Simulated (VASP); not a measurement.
# Quasiparticle energies of Al2O3 in VASP, part 5 of 6

How does the gap of Al2O3 change from the starting functional to GW? The cell has space group R-3, a computed entry that need not be the common form of this compound. The start is a computed cell from the Materials Project.

VASP 6.6.1, plane waves and PAW; the level of theory is named at each step.

So far, quasiparticle gap on the mesh (eV): step 5 (evGW0) 9.12. Also gap on the k-mesh (eV): step 4 (empty bands) 5.99.

## (6) evGW

This step: evGW on LDA; plane waves and PAW (Al_GW, O_GW) (VASP 6.6.1).

The levels are updated in both G and W; wider gaps weaken the screening and open the gap further.

The input, INCAR:

```
SYSTEM = Al2O3
PREC = Accurate
ENCUT = 440
ISMEAR = 0
SIGMA = 0.01
LREAL = .FALSE.
GGA = CA
NBANDS = 372
ALGO = EVGW
NELMGW = 4
ENCUTGW = 150
NOMEGA = 48
PRECFOCK = Fast
NBANDSGW = 32
LWAVE = .FALSE.
LCHARG = .FALSE.
```

The input, POSCAR:

```
Al2O3
1.0
    2.3988000139      1.3849478338      4.4627087000
   -2.3988000139      1.3849478338      4.4627087000
    0.0000000000     -2.7698956675      4.4627087000
Al O
4 6
Direct
    0.0000000000      0.0000000000      0.0000000000
    0.5000000000      0.5000000000      0.5000000000
    0.6934120127      0.6934120127      0.6934120127
    0.3065879873      0.3065879873      0.3065879873
    0.3952446328      0.1088867722      0.7198465751
    0.8911132278      0.2801534249      0.6047553672
    0.2801534249      0.6047553672      0.8911132278
    0.7198465751      0.3952446328      0.1088867722
    0.1088867722      0.7198465751      0.3952446328
    0.6047553672      0.8911132278      0.2801534249
```

The input, KPOINTS:

```
Automatic mesh
0
Gamma
4 4 4
0 0 0
```

PAW data sets: Al_GW and O_GW (LDA family, release 64).

Command:

```bash
mpirun -np 4 vasp_std
```

Log:

```text
[banner, memory and clock lines left out]
running    4 mpi-ranks, on    1 nodes
 distrk:  each k-point on    4 cores,    1 groups
 distr:  one band on    1 cores,    4 groups

 POSCAR found type information on POSCAR AlO
 POSCAR found :  2 types and      10 ions
 [... a notice as in an earlier step ...]

 LDA part: xc-table for (Slater(with rela. corr.)+CA(PZ))
 , standard interpolation
 found WAVECAR, reading the header
 POSCAR, INCAR and KPOINTS ok, starting setup
 FFT: planning ... GRIDC
 FFT: planning ... GRID_SOFT
 FFT: planning ... GRID
 reading WAVECAR
 the WAVECAR file was read successfully
 initial charge from wavefunction
 available memory per node:     67.66 GB, setting MAXMEM to     69279

 The Fermi energy was updated, please check that it is located mid-gap
 values below the HOMO (VB) or above the LUMO (CB) will cause erroneous energies
 E-fermi :   7.3010

 calculate exact exchange contribution
 the WAVEDER file was read successfully
energies w=
    0.000    0.000    0.850    0.000    1.697    0.000    2.537    0.000
    3.367    0.000    4.186    0.000    4.991    0.000    5.781    0.000
    6.557    0.000    7.319    0.000    8.067    0.000    8.803    0.000
    9.528    0.000   10.245    0.000   10.955    0.000   11.662    0.000
   12.367    0.000   13.073    0.000   13.784    0.000   14.503    0.000
   15.234    0.000   15.980    0.000   16.745    0.000   17.536    0.000
   18.357    0.000   19.214    0.000   20.115    0.000   21.068    0.000
   22.084    0.000   23.174    0.000   24.353    0.000   25.639    0.000
   27.054    0.000   28.625    0.000   30.389    0.000   32.391    0.000
   34.692    0.000   37.373    0.000   40.547    0.000   44.374    0.000
   49.085    0.000   55.037    0.000   62.794    0.000   73.324    0.000
   88.414    0.000  111.792    0.000  152.724    0.000  242.414    0.000
 responsefunction array rank=     380
 LDA part: xc-table for (Slater(with rela. corr.)+CA(PZ))
 , standard interpolation

 min. memory requirement per mpi rank    483.8 MB, per node   1935.2 MB

 allocating  12 responsefunctions rank=   380
 shmem allocating  48 responsefunctions rank=   380
 response function shared by NCSHMEM nodes    1
 Doing           12  frequencies on each core in blocks of           48
NQ=   1    0.0000    0.0000    0.0000,
|.........|.........|.........|.........|.........|.........|.........|.........
 performed       1402000 updates of chi_q(r,r)
 total number of BLAS operations       1577.66 Gflops
NQ=   2    0.2500    0.0000    0.0000,
|.........|.........|.........|.........|.........|.........|.........|.........
 performed       3994000 updates of chi_q(r,r)
 total number of BLAS operations       4463.50 Gflops
NQ=   3    0.5000    0.0000    0.0000,
|.........|.........|.........|.........|.........|.........|.........|.........
 performed       5920000 updates of chi_q(r,r)
 total number of BLAS operations       6573.01 Gflops
NQ=   4    0.2500    0.2500    0.0000,
|.........|.........|.........|.........|.........|.........|.........|.........
 performed       8512000 updates of chi_q(r,r)
 total number of BLAS operations       9261.19 Gflops
NQ=   5    0.5000    0.2500   -0.0000,
|.........|.........|.........|.........|.........|.........|.........|.........
 performed      11104000 updates of chi_q(r,r)
 total number of BLAS operations      12131.57 Gflops
NQ=   6    0.5000    0.0000   -0.2500,
|.........|.........|.........|.........|.........|.........|.........|.........
 performed      13696000 updates of chi_q(r,r)
 total number of BLAS operations      15001.95 Gflops
NQ=   7   -0.2500    0.2500    0.0000,
|.........|.........|.........|.........|.........|.........|.........|.........
 performed      16288000 updates of chi_q(r,r)
 total number of BLAS operations      17887.79 Gflops
NQ=   8    0.5000    0.5000    0.0000,
|.........|.........|.........|.........|.........|.........|.........|.........
 performed      18214000 updates of chi_q(r,r)
 total number of BLAS operations      20020.17 Gflops
NQ=   9    0.2500    0.2500    0.2500,
|.........|.........|.........|.........|.........|.........|.........|.........
 performed      19854000 updates of chi_q(r,r)
 total number of BLAS operations      21836.26 Gflops
NQ=  10    0.5000    0.2500    0.2500,
|.........|.........|.........|.........|.........|.........|.........|.........
 performed      22446000 updates of chi_q(r,r)
 total number of BLAS operations      24660.53 Gflops
NQ=  11   -0.2500    0.2500    0.2500,
|.........|.........|.........|.........|.........|.........|.........|.........
 performed      25038000 updates of chi_q(r,r)
 total number of BLAS operations      27546.37 Gflops
NQ=  12    0.5000    0.5000    0.2500,
|.........|.........|.........|.........|.........|.........|.........|.........
 performed      27630000 updates of chi_q(r,r)
 total number of BLAS operations      30355.35 Gflops
NQ=  13   -0.2500    0.5000    0.2500,
|.........|.........|.........|.........|.........|.........|.........|.........
 performed      30222000 updates of chi_q(r,r)
 total number of BLAS operations      33225.73 Gflops
NQ=  14    0.5000    0.5000    0.5000,
|.........|.........|.........|.........|.........|.........|.........|.........
 performed      31624000 updates of chi_q(r,r)
 total number of BLAS operations      34845.75 Gflops
 resolving degeneracies of screened two electron integrals

 calculate QP shifts <psi_nk| G(iteration)W_0 |psi_nk>: iteration 1
 allocating  12 responsefunctions rank=   380
 shmem allocating  48 responsefunctions rank=   380
 response function shared by NCSHMEM nodes    1
 Doing           12  frequencies on each core in blocks of           48
NQ=   1    0.0000    0.0000    0.0000,
|.........|.........|.........|.........|.........|.........|.........|.........
 performed       1402000 updates of chi_q(r,r)
 total number of BLAS operations       1577.66 Gflops
NQ=   2    0.2500    0.0000    0.0000,
|.........|.........|.........|.........|.........|.........|.........|.........
 performed       3994000 updates of chi_q(r,r)
 total number of BLAS operations       4463.50 Gflops
NQ=   3    0.5000    0.0000    0.0000,
|.........|.........|.........|.........|.........|.........|.........|.........
 performed       5920000 updates of chi_q(r,r)
 total number of BLAS operations       6573.01 Gflops
NQ=   4    0.2500    0.2500    0.0000,
|.........|.........|.........|.........|.........|.........|.........|.........
 performed       8512000 updates of chi_q(r,r)
 total number of BLAS operations       9261.19 Gflops
NQ=   5    0.5000    0.2500   -0.0000,
|.........|.........|.........|.........|.........|.........|.........|.........
[...]
total number of BLAS operations      21836.26 Gflops
NQ=  10    0.5000    0.2500    0.2500,
|.........|.........|.........|.........|.........|.........|.........|.........
 performed      22446000 updates of chi_q(r,r)
 total number of BLAS operations      24660.53 Gflops
NQ=  11   -0.2500    0.2500    0.2500,
|.........|.........|.........|.........|.........|.........|.........|.........
 performed      25038000 updates of chi_q(r,r)
 total number of BLAS operations      27546.37 Gflops
NQ=  12    0.5000    0.5000    0.2500,
|.........|.........|.........|.........|.........|.........|.........|.........
 performed      27630000 updates of chi_q(r,r)
 total number of BLAS operations      30355.35 Gflops
NQ=  13   -0.2500    0.5000    0.2500,
|.........|.........|.........|.........|.........|.........|.........|.........
 performed      30222000 updates of chi_q(r,r)
 total number of BLAS operations      33225.73 Gflops
NQ=  14    0.5000    0.5000    0.5000,
|.........|.........|.........|.........|.........|.........|.........|.........
 performed      31624000 updates of chi_q(r,r)
 total number of BLAS operations      34845.75 Gflops
 resolving degeneracies of screened two electron integrals

 calculate QP shifts <psi_nk| G(iteration)W_0 |psi_nk>: iteration 2
 allocating  12 responsefunctions rank=   380
 shmem allocating  48 responsefunctions rank=   380
 response function shared by NCSHMEM nodes    1
 Doing           12  frequencies on each core in blocks of           48
NQ=   1    0.0000    0.0000    0.0000,
|.........|.........|.........|.........|.........|.........|.........|.........
 performed       1402000 updates of chi_q(r,r)
 total number of BLAS operations       1577.66 Gflops
NQ=   2    0.2500    0.0000    0.0000,
|.........|.........|.........|.........|.........|.........|.........|.........
 performed       3994000 updates of chi_q(r,r)
 total number of BLAS operations       4463.50 Gflops
NQ=   3    0.5000    0.0000    0.0000,
|.........|.........|.........|.........|.........|.........|.........|.........
 performed       5920000 updates of chi_q(r,r)
 total number of BLAS operations       6573.01 Gflops
NQ=   4    0.2500    0.2500    0.0000,
|.........|.........|.........|.........|.........|.........|.........|.........
 performed       8512000 updates of chi_q(r,r)
 total number of BLAS operations       9261.19 Gflops
NQ=   5    0.5000    0.2500   -0.0000,
|.........|.........|.........|.........|.........|.........|.........|.........
 performed      11104000 updates of chi_q(r,r)
 total number of BLAS operations      12131.57 Gflops
NQ=   6    0.5000    0.0000   -0.2500,
|.........|.........|.........|.........|.........|.........|.........|.........
 performed      13696000 updates of chi_q(r,r)
 total number of BLAS operations      15001.95 Gflops
NQ=   7   -0.2500    0.2500    0.0000,
|.........|.........|.........|.........|.........|.........|.........|.........
 performed      16288000 updates of chi_q(r,r)
 total number of BLAS operations      17887.79 Gflops
NQ=   8    0.5000    0.5000    0.0000,
|.........|.........|.........|.........|.........|.........|.........|.........
 performed      18214000 updates of chi_q(r,r)
 total number of BLAS operations      20020.17 Gflops
NQ=   9    0.2500    0.2500    0.2500,
|.........|.........|.........|.........|.........|.........|.........|.........
 performed      19854000 updates of chi_q(r,r)
 total number of BLAS operations      21836.26 Gflops
NQ=  10    0.5000    0.2500    0.2500,
|.........|.........|.........|.........|.........|.........|.........|.........
 performed      22446000 updates of chi_q(r,r)
 total number of BLAS operations      24660.53 Gflops
NQ=  11   -0.2500    0.2500    0.2500,
|.........|.........|.........|.........|.........|.........|.........|.........
 performed      25038000 updates of chi_q(r,r)
 total number of BLAS operations      27546.37 Gflops
NQ=  12    0.5000    0.5000    0.2500,
|.........|.........|.........|.........|.........|.........|.........|.........
 performed      27630000 updates of chi_q(r,r)
 total number of BLAS operations      30355.35 Gflops
NQ=  13   -0.2500    0.5000    0.2500,
|.........|.........|.........|.........|.........|.........|.........|.........
 performed      30222000 updates of chi_q(r,r)
 total number of BLAS operations      33225.73 Gflops
NQ=  14    0.5000    0.5000    0.5000,
|.........|.........|.........|.........|.........|.........|.........|.........
 performed      31624000 updates of chi_q(r,r)
 total number of BLAS operations      34845.75 Gflops
 resolving degeneracies of screened two electron integrals

 calculate QP shifts <psi_nk| G(iteration)W_0 |psi_nk>: iteration 3
 allocating  12 responsefunctions rank=   380
 shmem allocating  48 responsefunctions rank=   380
 response function shared by NCSHMEM nodes    1
 Doing           12  frequencies on each core in blocks of           48
NQ=   1    0.0000    0.0000    0.0000,
|.........|.........|.........|.........|.........|.........|.........|.........
 performed       1402000 updates of chi_q(r,r)
 total number of BLAS operations       1577.66 Gflops
NQ=   2    0.2500    0.0000    0.0000,
|.........|.........|.........|.........|.........|.........|.........|.........
 performed       3994000 updates of chi_q(r,r)
 total number of BLAS operations       4463.50 Gflops
NQ=   3    0.5000    0.0000    0.0000,
|.........|.........|.........|.........|.........|.........|.........|.........
 performed       5920000 updates of chi_q(r,r)
 total number of BLAS operations       6573.01 Gflops
NQ=   4    0.2500    0.2500    0.0000,
|.........|.........|.........|.........|.........|.........|.........|.........
 performed       8512000 updates of chi_q(r,r)
 total number of BLAS operations       9261.19 Gflops
NQ=   5    0.5000    0.2500   -0.0000,
|.........|.........|.........|.........|.........|.........|.........|.........
 performed      11104000 updates of chi_q(r,r)
 total number of BLAS operations      12131.57 Gflops
NQ=   6    0.5000    0.0000   -0.2500,
|.........|.........|.........|.........|.........|.........|.........|.........
 performed      13696000 updates of chi_q(r,r)
 total number of BLAS operations      15001.95 Gflops
NQ=   7   -0.2500    0.2500    0.0000,
|.........|.........|.........|.........|.........|.........|.........|.........
 performed      16288000 updates of chi_q(r,r)
 total number of BLAS operations      17887.79 Gflops
NQ=   8    0.5000    0.5000    0.0000,
|.........|.........|.........|.........|.........|.........|.........|.........
 performed      18214000 updates of chi_q(r,r)
 total number of BLAS operations      20020.17 Gflops
NQ=   9    0.2500    0.2500    0.2500,
|.........|.........|.........|.........|.........|.........|.........|.........
 performed      19854000 updates of chi_q(r,r)
 total number of BLAS operations      21836.26 Gflops
NQ=  10    0.5000    0.2500    0.2500,
|.........|.........|.........|.........|.........|.........|.........|.........
 performed      22446000 updates of chi_q(r,r)
 total number of BLAS operations      24660.53 Gflops
NQ=  11   -0.2500    0.2500    0.2500,
|.........|.........|.........|.........|.........|.........|.........|.........
 performed      25038000 updates of chi_q(r,r)
 total number of BLAS operations      27546.37 Gflops
NQ=  12    0.5000    0.5000    0.2500,
|.........|.........|.........|.........|.........|.........|.........|.........
 performed      27630000 updates of chi_q(r,r)
 total number of BLAS operations      30355.35 Gflops
NQ=  13   -0.2500    0.5000    0.2500,
|.........|.........|.........|.........|.........|.........|.........|.........
 performed      30222000 updates of chi_q(r,r)
 total number of BLAS operations      33225.73 Gflops
NQ=  14    0.5000    0.5000    0.5000,
|.........|.........|.........|.........|.........|.........|.........|.........
 performed      31624000 updates of chi_q(r,r)
 total number of BLAS operations      34845.75 Gflops
 resolving degeneracies of screened two electron integrals

 calculate QP shifts <psi_nk| G(iteration)W_0 |psi_nk>: iteration 4
 entering main loop
```

Wall time 39 min (4 MPI ranks of Intel Xeon 6975P-C (Granite Rapids), shared host); peak memory 2.1 GiB; 2.6 h of CPU time.

(Part 5 of 6 ends here.)

[Lines on the potential files, build, host, timing and source positions are cut from VASP's logs without a mark.]

[Logs are printed without paths, hosts, clocks, repeated set-up lines and the standing remarks that a program may print on its own settings, such as how far it seeks lower states.]

[Hosts, paths, dates, database ids (printed as entryN), source tags and the programs' standing remarks are cut or masked in the printed files.]

[Pressures printed for these runs are not shown converged in the cutoff: they can be off by several GPa and have the wrong sign.]

[In band tables of VASP the shares of atoms and orbitals are scaled to a sum of 1 inside the atoms' spheres.]
